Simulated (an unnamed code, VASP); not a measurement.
# Cross-check of Al16NO23 (Corundum) between VASP and the unnamed code, part 2 of 2

Wanted: the spread between two codes on one cell, functional and k mesh.  The structure shown is the end of the VASP relaxation below.

VASP 6.6.1 and the unnamed code.

So far: Starting point; VASP: relaxation, PBEsol.

**3. The unnamed code: single point, PBEsol**

Level of this step: the unnamed code beside VASP: Kohn-Sham DFT, plane waves, PBEsol (unnamed code).

The unnamed code runs on its default PAW (the set named soft_2) files.

The same cell, functional, mesh and smearing now go to the unnamed code, which takes its cutoff from its data sets.

Input file input.yaml:

```yaml
crystal:
  lattice:
    - [-4.77401845, -2.75628084, 4.33794233]
    - [4.77401845, -2.75628084, 4.33794233]
    - [0.0, 5.51256168, 4.33794233]
  atoms:
    - { symbol: Al, position: [0.8528164, 0.8517663, 0.85279583] }
    - { symbol: Al, position: [0.3514867, 0.35369231, 0.85082402] }
    - { symbol: Al, position: [0.35301221, 0.85300331, 0.35249589] }
    - { symbol: Al, position: [0.8573759, 0.34598939, 0.35273914] }
    - { symbol: Al, position: [0.64853131, 0.64795734, 0.64815052] }
    - { symbol: Al, position: [0.15042396, 0.1472282, 0.649522] }
    - { symbol: Al, position: [0.14819195, 0.64951395, 0.14827583] }
    - { symbol: Al, position: [0.64869437, 0.15537874, 0.14403306], spin: 0.6 }
    - { symbol: Al, position: [0.151191, 0.14741881, 0.14549764] }
    - { symbol: Al, position: [0.64969669, 0.64574377, 0.14833991] }
    - { symbol: Al, position: [0.64900907, 0.14814992, 0.65435069], spin: 0.6 }
    - { symbol: Al, position: [0.1482024, 0.64921641, 0.64801856] }
    - { symbol: Al, position: [0.34696398, 0.35301801, 0.35204028], spin: 0.6 }
    - { symbol: Al, position: [0.85270945, 0.85563506, 0.35152641] }
    - { symbol: Al, position: [0.85588098, 0.3535831, 0.8501431] }
    - { symbol: Al, position: [0.35293144, 0.85161425, 0.85283268] }
    - { symbol: "N", position: [0.59429844, 0.25073187, 0.40696494], spin: 0.6 }
    - { symbol: O, position: [0.09653552, 0.75020037, 0.40317805] }
    - { symbol: O, position: [0.0981223, 0.25038879, 0.90319168] }
    - { symbol: O, position: [0.59782176, 0.75090806, 0.9044867] }
    - { symbol: O, position: [0.24819665, 0.40446646, 0.59851747] }
    - { symbol: O, position: [0.75128257, 0.90236939, 0.5975739] }
    - { symbol: O, position: [0.75434967, 0.40456929, 0.09330603] }
    - { symbol: O, position: [0.25141645, 0.90242065, 0.09748241] }
    - { symbol: O, position: [0.40366814, 0.59884698, 0.24968382] }
    - { symbol: O, position: [0.90798036, 0.09671845, 0.2470702] }
    - { symbol: O, position: [0.90351371, 0.59859228, 0.74962074] }
    - { symbol: O, position: [0.40262695, 0.09631574, 0.75282534] }
    - { symbol: O, position: [0.4037171, 0.75037488, 0.59726926] }
    - { symbol: O, position: [0.90755364, 0.25002346, 0.59967911] }
    - { symbol: O, position: [0.90254436, 0.7507588, 0.09848611] }
    - { symbol: O, position: [0.40166305, 0.25103986, 0.0937254] }
    - { symbol: O, position: [0.74794374, 0.59215795, 0.40282161] }
    - { symbol: O, position: [0.24872043, 0.09651851, 0.40308873] }
    - { symbol: O, position: [0.24981001, 0.59816365, 0.9033626] }
    - { symbol: O, position: [0.75148278, 0.09708795, 0.90291943] }
    - { symbol: O, position: [0.59793276, 0.40446046, 0.75254869] }
    - { symbol: O, position: [0.09770772, 0.9027729, 0.75094118] }
    - { symbol: O, position: [0.09833166, 0.40408761, 0.2498043] }
    - { symbol: O, position: [0.59832009, 0.9091351, 0.25325128] }
hamiltonian:
  xc: pbesol
  pseudopotentials: { kind: paw }
magnetization:
  spin_polarized: true
kpoints:
  mp_grid: { grid: [2, 2, 2] }
scf:
  occupations: { method: gaussian, width: 0.05 }
  n_extra_bands: 17
output:
  forces: true
  eigenvalues: true
```

Command:

```console
$ dft run input.yaml --threads 8 --pin off --max-ram 18432MiB --backend cpu --events-out ev --progress --plain --runs-dir out
```

Numbers of over 12 decimals in the logs are rounded to 6 here.

The program printed:

```text
Warning: the band count 113 (scf.n_extra_bands) hosts the net moment |M| = 2.4000 μB (N_el = 191) but caps the reachable moment at 2·n_bands − N_el = 35.0000 μB, below the 137 bands that the automatic rule leaves for it — a moment growing past the seed, or the majority channel's smearing tail, pins there with fewer empty majority states than that count leaves; raise or omit scf.n_extra_bands unless the cap is intended
scf.n_extra_bands = 17 over 96 filled bands (N_el = 191.0): the run solves 113 bands
Engine: dft, aarch64-unknown-linux-gnu
Pseudopotentials: kind: paw
Pseudopotential: Al, paw, valence charge 3, recommended cutoff 420 eV (normal), Al.paw
Pseudopotential: N, paw, valence charge 5, recommended cutoff 420 eV (normal), N.paw
Pseudopotential: O, paw, valence charge 6, recommended cutoff 420 eV (normal), O.paw
Functional definition: PBEsol
  exchange = pbesol_x
  correlation = pbesol_c
Crystal: 40 atoms, lattice volume = 342.486 Å³
Basis set: ecut = 420 eV, 6681 PW (Γ), exchange–correlation on 96×96×96 points (8 copies of the dense FFT grid, shifted against one another)
Bands: 113, of which v1, the nominal top of the filled ones, is band 96 counted from 1 (95 counted from 0)
Symmetry: 1 space group operations
Space group: P1 (ITA 1), of the structure as read, at distance tolerance 7.0e-5 Å
Magnetic group: BNS 1.1 (UNI 1), of the structure as read, at distance tolerance 7.0e-5 Å
k-points: 8
Non-local potential: Al, projectors of the file, l = 0: 2, l = 1: 2, l = 2: 1
Non-local potential: N, projectors of the file, l = 0: 2, l = 1: 2, l = 2: 1
Non-local potential: O, projectors of the file, l = 0: 2, l = 1: 2, l = 2: 1
PAW form: soft (Blöchl's): semilocal exchange-correlation on the pseudo side does not see the compensation charge
PAW frozen core: Al, regenerated for the run's functional, and the local potential with it (the file was generated under x = pbe(κ = 0.804, μ = 0.219515), c = pbe(β = 0.066725))
PAW frozen core: N, regenerated for the run's functional, and the local potential with it (the file was generated under x = pbe(κ = 0.804, μ = 0.219515), c = pbe(β = 0.066725))
PAW frozen core: O, regenerated for the run's functional, and the local potential with it (the file was generated under x = pbe(κ = 0.804, μ = 0.219515), c = pbe(β = 0.066725))
PAW one-centre angular grid: Al, 110 points (default); XC on 64 Gauss nodes
PAW one-centre angular grid: N, 110 points (default); XC on 64 Gauss nodes
PAW one-centre angular grid: O, 110 points (default); XC on 64 Gauss nodes
Initial density: superposition of atomic densities (chi_scale 0.1, normalization cell, long waves kept (reshape's long-wave potential 0.25 eV rms))
Starting moments: Σ|m| = 2.4 μB on 4 of 40 sites
Initial wavefunctions: pseudopotential atomic-orbital guess
Functional: x = pbesol(κ = 0.804, μ = 0.123457), c = pbesol(β = 0.046)
SCF iter   1: F=—  HF=-21745.046888 eV  |F-HF|=—  |Δ(HF+E_count)|=         —  Δρ=6.39e-2 (↑5.68e-2 ↓6.39e-2)  dr2=5.68e1  dr2_m=2.87e-1  M=0.243 μB ∫|m|=0.416 μB  β_m=0.30  ethr=3.10e-3  ⟨swp⟩=7.4  Hψ=7817  notcnv=0  defer=4
preconditioner: auto → Kerker (q_TF=auto, 2.475 Å⁻¹)  [metal: Δε(μ)=0.003 eV  Ē_g=16.534 eV  σ=0.050 eV  W_gap=0.03  n_scr=86 (ndim 8)  ℏωp=27.7 eV  f_vac=0.000  D(μ)=22.70/eV (n_scr^D=238)]
spin=Collinear: Kerker preconditioning applied to the charge; magnetization (m = ρ↑ − ρ↓) channel mixes plain (no charge-response kernel on spin).
SCF iter   2: F=—  HF=-21734.976767 eV  |F-HF|=—  |Δ(HF+E_count)|=    1.01e1  Δρ=3.43e-2 (↑3.41e-2 ↓3.43e-2)  dr2=1.81e1  dr2_m=1.33e-1  M=0.910 μB ∫|m|=0.960 μB  β_m=0.30  ethr=3.10e-3  ⟨swp⟩=3.0  Hψ=3730  notcnv=0  defer=180
SCF iter   3: F=—  HF=-21730.523357 eV  |F-HF|=—  |Δ(HF+E_count)|=    4.45e0  Δρ=2.01e-2 (↑1.69e-2 ↓2.01e-2)  dr2=2.78e0  dr2_m=1.46e-1  M=1.000 μB ∫|m|=1.059 μB  β_m=0.30  ethr=3.10e-3  ⟨swp⟩=3.6  Hψ=3559  notcnv=0  defer=183
SCF iter   4: F=—  HF=-21730.085531 eV  |F-HF|=—  |Δ(HF+E_count)|=   4.38e-1  Δρ=1.26e-2 (↑1.02e-2 ↓1.26e-2)  dr2=9.52e-1  dr2_m=9.20e-2  M=1.000 μB ∫|m|=1.050 μB  β_m=0.30  ethr=1.46e-3  ⟨swp⟩=2.2  Hψ=2126  notcnv=0  defer=184
SCF iter   5: F=—  HF=-21729.934251 eV  |F-HF|=—  |Δ(HF+E_count)|=   1.51e-1  Δρ=5.46e-3 (↑5.46e-3 ↓4.91e-3)  dr2=1.55e-1  dr2_m=6.95e-2  M=1.000 μB ∫|m|=1.045 μB  β_m=0.30  ethr=4.99e-4  ⟨swp⟩=3.0  Hψ=2973  notcnv=0  defer=180
SCF iter   6: F=—  HF=-21729.948252 eV  |F-HF|=—  |Δ(HF+E_count)|=   1.40e-2  Δρ=4.20e-3 (↑4.20e-3 ↓3.96e-3)  dr2=7.67e-2  dr2_m=4.36e-2  M=1.000 μB ∫|m|=1.044 μB  β_m=0.30  ethr=8.13e-5  ⟨swp⟩=2.1  Hψ=2861  notcnv=0  defer=180
SCF iter   7: F=—  HF=-21729.951336 eV  |F-HF|=—  |Δ(HF+E_count)|=   3.08e-3  Δρ=3.27e-3 (↑2.84e-3 ↓3.27e-3)  dr2=1.91e-2  dr2_m=2.73e-2  M=1.000 μB ∫|m|=1.044 μB  β_m=0.30  ethr=4.02e-5  ⟨swp⟩=2.4  Hψ=3107  notcnv=0  defer=182
SCF iter   8: F=—  HF=-21729.959021 eV  |F-HF|=—  |Δ(HF+E_count)|=   7.68e-3  Δρ=2.52e-3 (↑2.20e-3 ↓2.52e-3)  dr2=6.02e-3  dr2_m=1.63e-2  M=1.000 μB ∫|m|=1.045 μB  β_m=0.30  ethr=1.00e-5  ⟨swp⟩=2.0  Hψ=2990  notcnv=0  defer=182
SCF iter   9: F=—  HF=-21729.965528 eV  |F-HF|=—  |Δ(HF+E_count)|=   6.51e-3  Δρ=1.81e-3 (↑1.77e-3 ↓1.81e-3)  dr2=1.95e-3  dr2_m=9.85e-3  M=1.000 μB ∫|m|=1.047 μB  β_m=0.30  ethr=3.15e-6  ⟨swp⟩=2.0  Hψ=2792  notcnv=0  defer=182
Mixer restart at iter 9: flushing history
spin-set hold released at iteration 9 (site moments contracting): the magnetisation degrees of freedom join the quasi-Newton model from the next iteration; the mixer history was flushed
SCF iter  10: F=—  HF=-21729.969791 eV  |F-HF|=—  |Δ(HF+E_count)|=   4.26e-3  Δρ=1.41e-3 (↑1.32e-3 ↓1.41e-3)  dr2=1.46e-3  dr2_m=5.74e-3  M=1.000 μB ∫|m|=1.049 μB  β_m=0.65  ethr=1.02e-6  ⟨swp⟩=2.0  Hψ=2783  notcnv=0  defer=182
SCF iter  11: F=—  HF=-21729.975600 eV  |F-HF|=—  |Δ(HF+E_count)|=   5.81e-3  Δρ=1.68e-4 (↑1.68e-4 ↓1.35e-4)  dr2=4.65e-4  dr2_m=1.97e-5  M=1.000 μB ∫|m|=1.059 μB  β_m=0.68  ethr=7.63e-7  ⟨swp⟩=3.0  Hψ=3708  notcnv=0  defer=182
SCF iter  12: F=—  HF=-21729.975510 eV  |F-HF|=—  |Δ(HF+E_count)|=   9.00e-5  Δρ=7.93e-5 (↑7.93e-5 ↓6.77e-5)  dr2=2.14e-4  dr2_m=4.21e-6  M=1.000 μB ∫|m|=1.060 μB  β_m=0.84  ethr=2.44e-7  ⟨swp⟩=2.0  Hψ=2811  notcnv=0  defer=182
SCF iter  13: F=—  HF=-21729.975440 eV  |F-HF|=—  |Δ(HF+E_count)|=   7.00e-5  Δρ=3.38e-5 (↑2.99e-5 ↓3.38e-5)  dr2=3.20e-5  dr2_m=6.89e-7  M=1.000 μB ∫|m|=1.060 μB  β_m=0.92  ethr=1.12e-7  ⟨swp⟩=2.0  Hψ=2784  notcnv=0  defer=182
SCF iter  14: F=—  HF=-21729.976089 eV  |F-HF|=—  |Δ(HF+E_count)|=   6.49e-4  Δρ=2.21e-5 (↑2.03e-5 ↓2.21e-5)  dr2=1.20e-5  dr2_m=1.02e-7  M=1.000 μB ∫|m|=1.060 μB  β_m=0.88  ethr=1.67e-8  ⟨swp⟩=2.0  Hψ=2950  notcnv=0  defer=184
SCF iter  15: F=—  HF=-21729.976086 eV  |F-HF|=—  |Δ(HF+E_count)|=   2.82e-6  Δρ=8.30e-6 (↑8.30e-6 ↓7.98e-6)  dr2=2.95e-6  dr2_m=9.36e-9  M=1.000 μB ∫|m|=1.060 μB  β_m=0.94  ethr=6.26e-9  ⟨swp⟩=2.2  Hψ=2777  notcnv=0  defer=184
SCF iter  16: F=—  HF=-21729.976086 eV  |F-HF|=—  |Δ(HF+E_count)|=   8.04e-7  Δρ=4.70e-6 (↑4.55e-6 ↓4.70e-6)  dr2=6.27e-7  dr2_m=6.20e-9  M=1.000 μB ∫|m|=1.060 μB  β_m=0.97  ethr=1.54e-9  ⟨swp⟩=2.0  Hψ=2545  notcnv=0  defer=184
SCF iter  17: F=—  HF=-21729.976085 eV  |F-HF|=—  |Δ(HF+E_count)|=   1.60e-7  Δρ=3.29e-6 (↑3.29e-6 ↓2.72e-6)  dr2=1.66e-7  dr2_m=1.71e-9  M=1.000 μB ∫|m|=1.060 μB  β_m=0.87  ethr=3.28e-10  ⟨swp⟩=2.2  Hψ=2855  notcnv=0  defer=184
SCF iter  18: F=-21729.976085 eV  HF=-21729.976085 eV  |F-HF|=7.77e-9  |Δ(HF+E_count)|=   4.26e-8  Δρ=8.49e-7 (↑7.46e-7 ↓8.49e-7)  dr2=1.29e-8  dr2_m=2.06e-10  M=1.000 μB ∫|m|=1.060 μB  ethr=5.24e-11  ⟨swp⟩=16.7  Hψ=9846  notcnv=0
SCF 1 converged in 18 iterations: F = -21729.976085 eV  dr2 = 1.29e-8
  greatest PAW one-centre occupation: 0.859 electrons in one spin orbital (limit 2), on the O atom at site 32 (counted from 0), in its partial waves of l = 0
SCF converged after 18 iterations
Magnetization: 1.0000 μB (96.0000 up, 95.0000 down)
Absolute magnetization: 1.0616 μB (∫|ρ↑−ρ↓|, with the PAW one-centre terms)
Spin contamination: 0.0022 ħ² per cell (⟨S²⟩ above its minimum at these occupations)
Per-site moments (μB) at R_I (Å): [(6.18661285849759e-5, 0.767470), (2.862554664609277e-5, 0.762389), (-1.1908379405525368e-6, 0.765746), (0.00268989, 0.763148), (-1.6033676568203863e-6, 0.765798), (2.803268726050293e-5, 0.762214), (6.134355921622018e-5, 0.767552), (0.00272001, 0.763575), (0.00016499, 0.762597), (0.000795382, 0.763020), (-0.000721986, 0.769079), (1.987483859929884e-5, 0.764485), (-0.000726088, 0.7693 [...]
Free energy (F): -21729.976085 eV
Harris-Foulkes:  -21729.976085 eV  (|F-HF|=7.77e-9)
Internal energy: -21729.976085 eV  (E = F + TS)
E sigma→0 (E₀):  -21729.976085 eV
Fermi energy:    8.534149 eV
--- Per-component energies (eV) ---
  E_band       = 241.143796
  E_kinetic    = 4668.585691
  E_local      = -7777.191904  (includes V_loc(G=0)·N_el)
  E_nonlocal   = 1305.449490
  E_hartree    = 2856.253107
  E_xc         = -2409.797358
  E_vxc        = -2752.499133  (∫ρ·V_xc dr)
  E_paw        = -10917.420065  (= ΣΔE_a)
  E_vpaw       = -915.763204  (= ΣTr[D̂ρ^β])
  E_aug_tail   = 0.058149  (compensation charges beyond the density's cutoff)
  E_ewald      = -9457.059141
  E_core_change = 1.145945  (= ΣΔE_core)
  E_smearing   = -0.000000  (= −TS)
  E_closure    = 0.000000  (closes the sum)
  Σ components = -21729.976085   (vs F -21729.976085, Δ=0.00e0)
--- Forces (eV/Å), atoms counted from 1 ---
  atom   1  Al    -0.01014621     0.00220195     0.01135800
  atom   2  Al     0.00122379    -0.00468901     0.01066799
  atom   3  Al    -0.00277170    -0.00226757     0.01853811
  atom   4  Al    -0.00201015     0.00672450     0.00058005
  atom   5  Al    -0.00140335    -0.00411375    -0.01078154
  atom   6  Al    -0.00554061     0.00308705    -0.00696692
  atom   7  Al    -0.00012066    -0.00137476    -0.02028320
  atom   8  Al     0.00630718    -0.00543758    -0.01890851
  atom   9  Al     0.00022272    -0.00787423    -0.00861043
  atom  10  Al    -0.00803590     0.00278486    -0.01170125
  atom  11  Al     0.00544273    -0.00525499    -0.00110306
  atom  12  Al     0.01539791    -0.00010440    -0.00123472
  atom  13  Al     0.00173240     0.00636178     0.00145249
  atom  14  Al    -0.00217138     0.00287717     0.00684922
  atom  15  Al     0.00212736    -0.00678999    -0.00003026
  atom  16  Al    -0.00459192     0.00319811     0.00579921
  atom  17  N     -0.01000192    -0.00166966    -0.00057645
  atom  18  O     -0.01142166    -0.00912279    -0.00349054
  atom  19  O      0.00187745    -0.00659484     0.00166429
  atom  20  O     -0.00703581    -0.00900092     0.00677430
  atom  21  O     -0.00366229     0.00129438     0.00789251
  atom  22  O     -0.00245216     0.00811445    -0.00379278
  atom  23  O      0.00154465     0.00327467    -0.00799668
  atom  24  O     -0.00573772     0.00814826     0.00764025
[...]
atom  33  O      0.00804685    -0.00915505    -0.00635410
  atom  34  O      0.00322866    -0.00969405    -0.00184121
  atom  35  O     -0.00596190    -0.00628827     0.00669745
  atom  36  O      0.01723477    -0.00335857     0.00032357
  atom  37  O     -0.00973066    -0.00331402     0.00530415
  atom  38  O     -0.00287074     0.00016719     0.00639510
  atom  39  O     -0.01440872     0.00044176     0.00306619
  atom  40  O     -0.01410658     0.00169633     0.00588619
  max |Σ_I F_I| component: 3.86e-6 eV/Å
--- Band table (eV; the first three rows and the last of 16) ---
  k-point 0 ↑: bands = [... 92 lower, 7.4061, 7.6822, 7.7779, 7.8873, 13.7076, 16.4932, 16.9416, 16.9531, ... 13 higher]
  k-point 1 ↑: bands = [... 92 lower, 7.3273, 7.3727, 7.6661, 7.7449, 15.1766, 15.2389, 17.1325, 17.1554, ... 13 higher]
  k-point 2 ↑: bands = [... 92 lower, 7.2572, 7.5363, 7.6164, 7.8761, 15.1064, 15.3205, 17.1504, 17.1590, ... 13 higher]
  k-point 7 ↓: bands = [... 92 lower, 7.3007, 7.6508, 7.9995, 9.0617, 16.0694, 16.1427, 16.7814, 16.8212, ... 13 higher]
```

It took 18 s on 8 threads of Arm Neoverse N1, shared host; peak memory 1.8 GiB.

Reading the cycles: dr2 is the Hartree energy of the density residual (eV), the measure of convergence; HF is the Harris–Foulkes estimate of the energy, which meets the free energy F at convergence.

**4. Comparison**

Known differences besides the PAW data sets themselves: the cutoff is 420 eV in the unnamed code and 400 eV in VASP (PREC = Normal, projectors in real space); the unnamed code makes its cores anew for this functional, VASP keeps those of its PBE data sets; VASP leaves aspherical gradient terms in its spheres out (LASPH is not set), the unnamed code keeps them; site moments are counted in spheres of each program's own size. Total energies have different zeros and are not compared.

Compared:

```csv
quantity,unnamed code,VASP,difference
gap on the k mesh (eV),0.826,0.827,-0.001
total moment (μB),1.00,1.00,0.00
moment on N17 (μB),0.53,0.49,+0.04
```

At this near-relaxed geometry the largest component of a force difference is 18 meV/Å.

**5. Results**

| Item | Value |
| --- | --- |
| difference in gap on the k mesh (single point, PBEsol) | -6.2e-4 eV |
| r.m.s. force difference (single point, PBEsol) | 6.4 meV/Å |

In words: The r.m.s. force difference is 6.4 meV/Å (single point, PBEsol), within the 12 meV/Å picked in this series as the mark of a large difference. How closely two codes agree says nothing of how well the functional describes the real material.

[Lines on the potential files, build, host, timing and source positions are cut from VASP's logs without a mark.]

[Logs are printed without paths, hosts, clocks, repeated set-up lines and the standing remarks that a program may print on its own settings, such as how far it seeks lower states.]

[Hosts, paths, dates, database ids (printed as entryN), source tags and the programs' standing remarks are cut or masked in the printed files.]
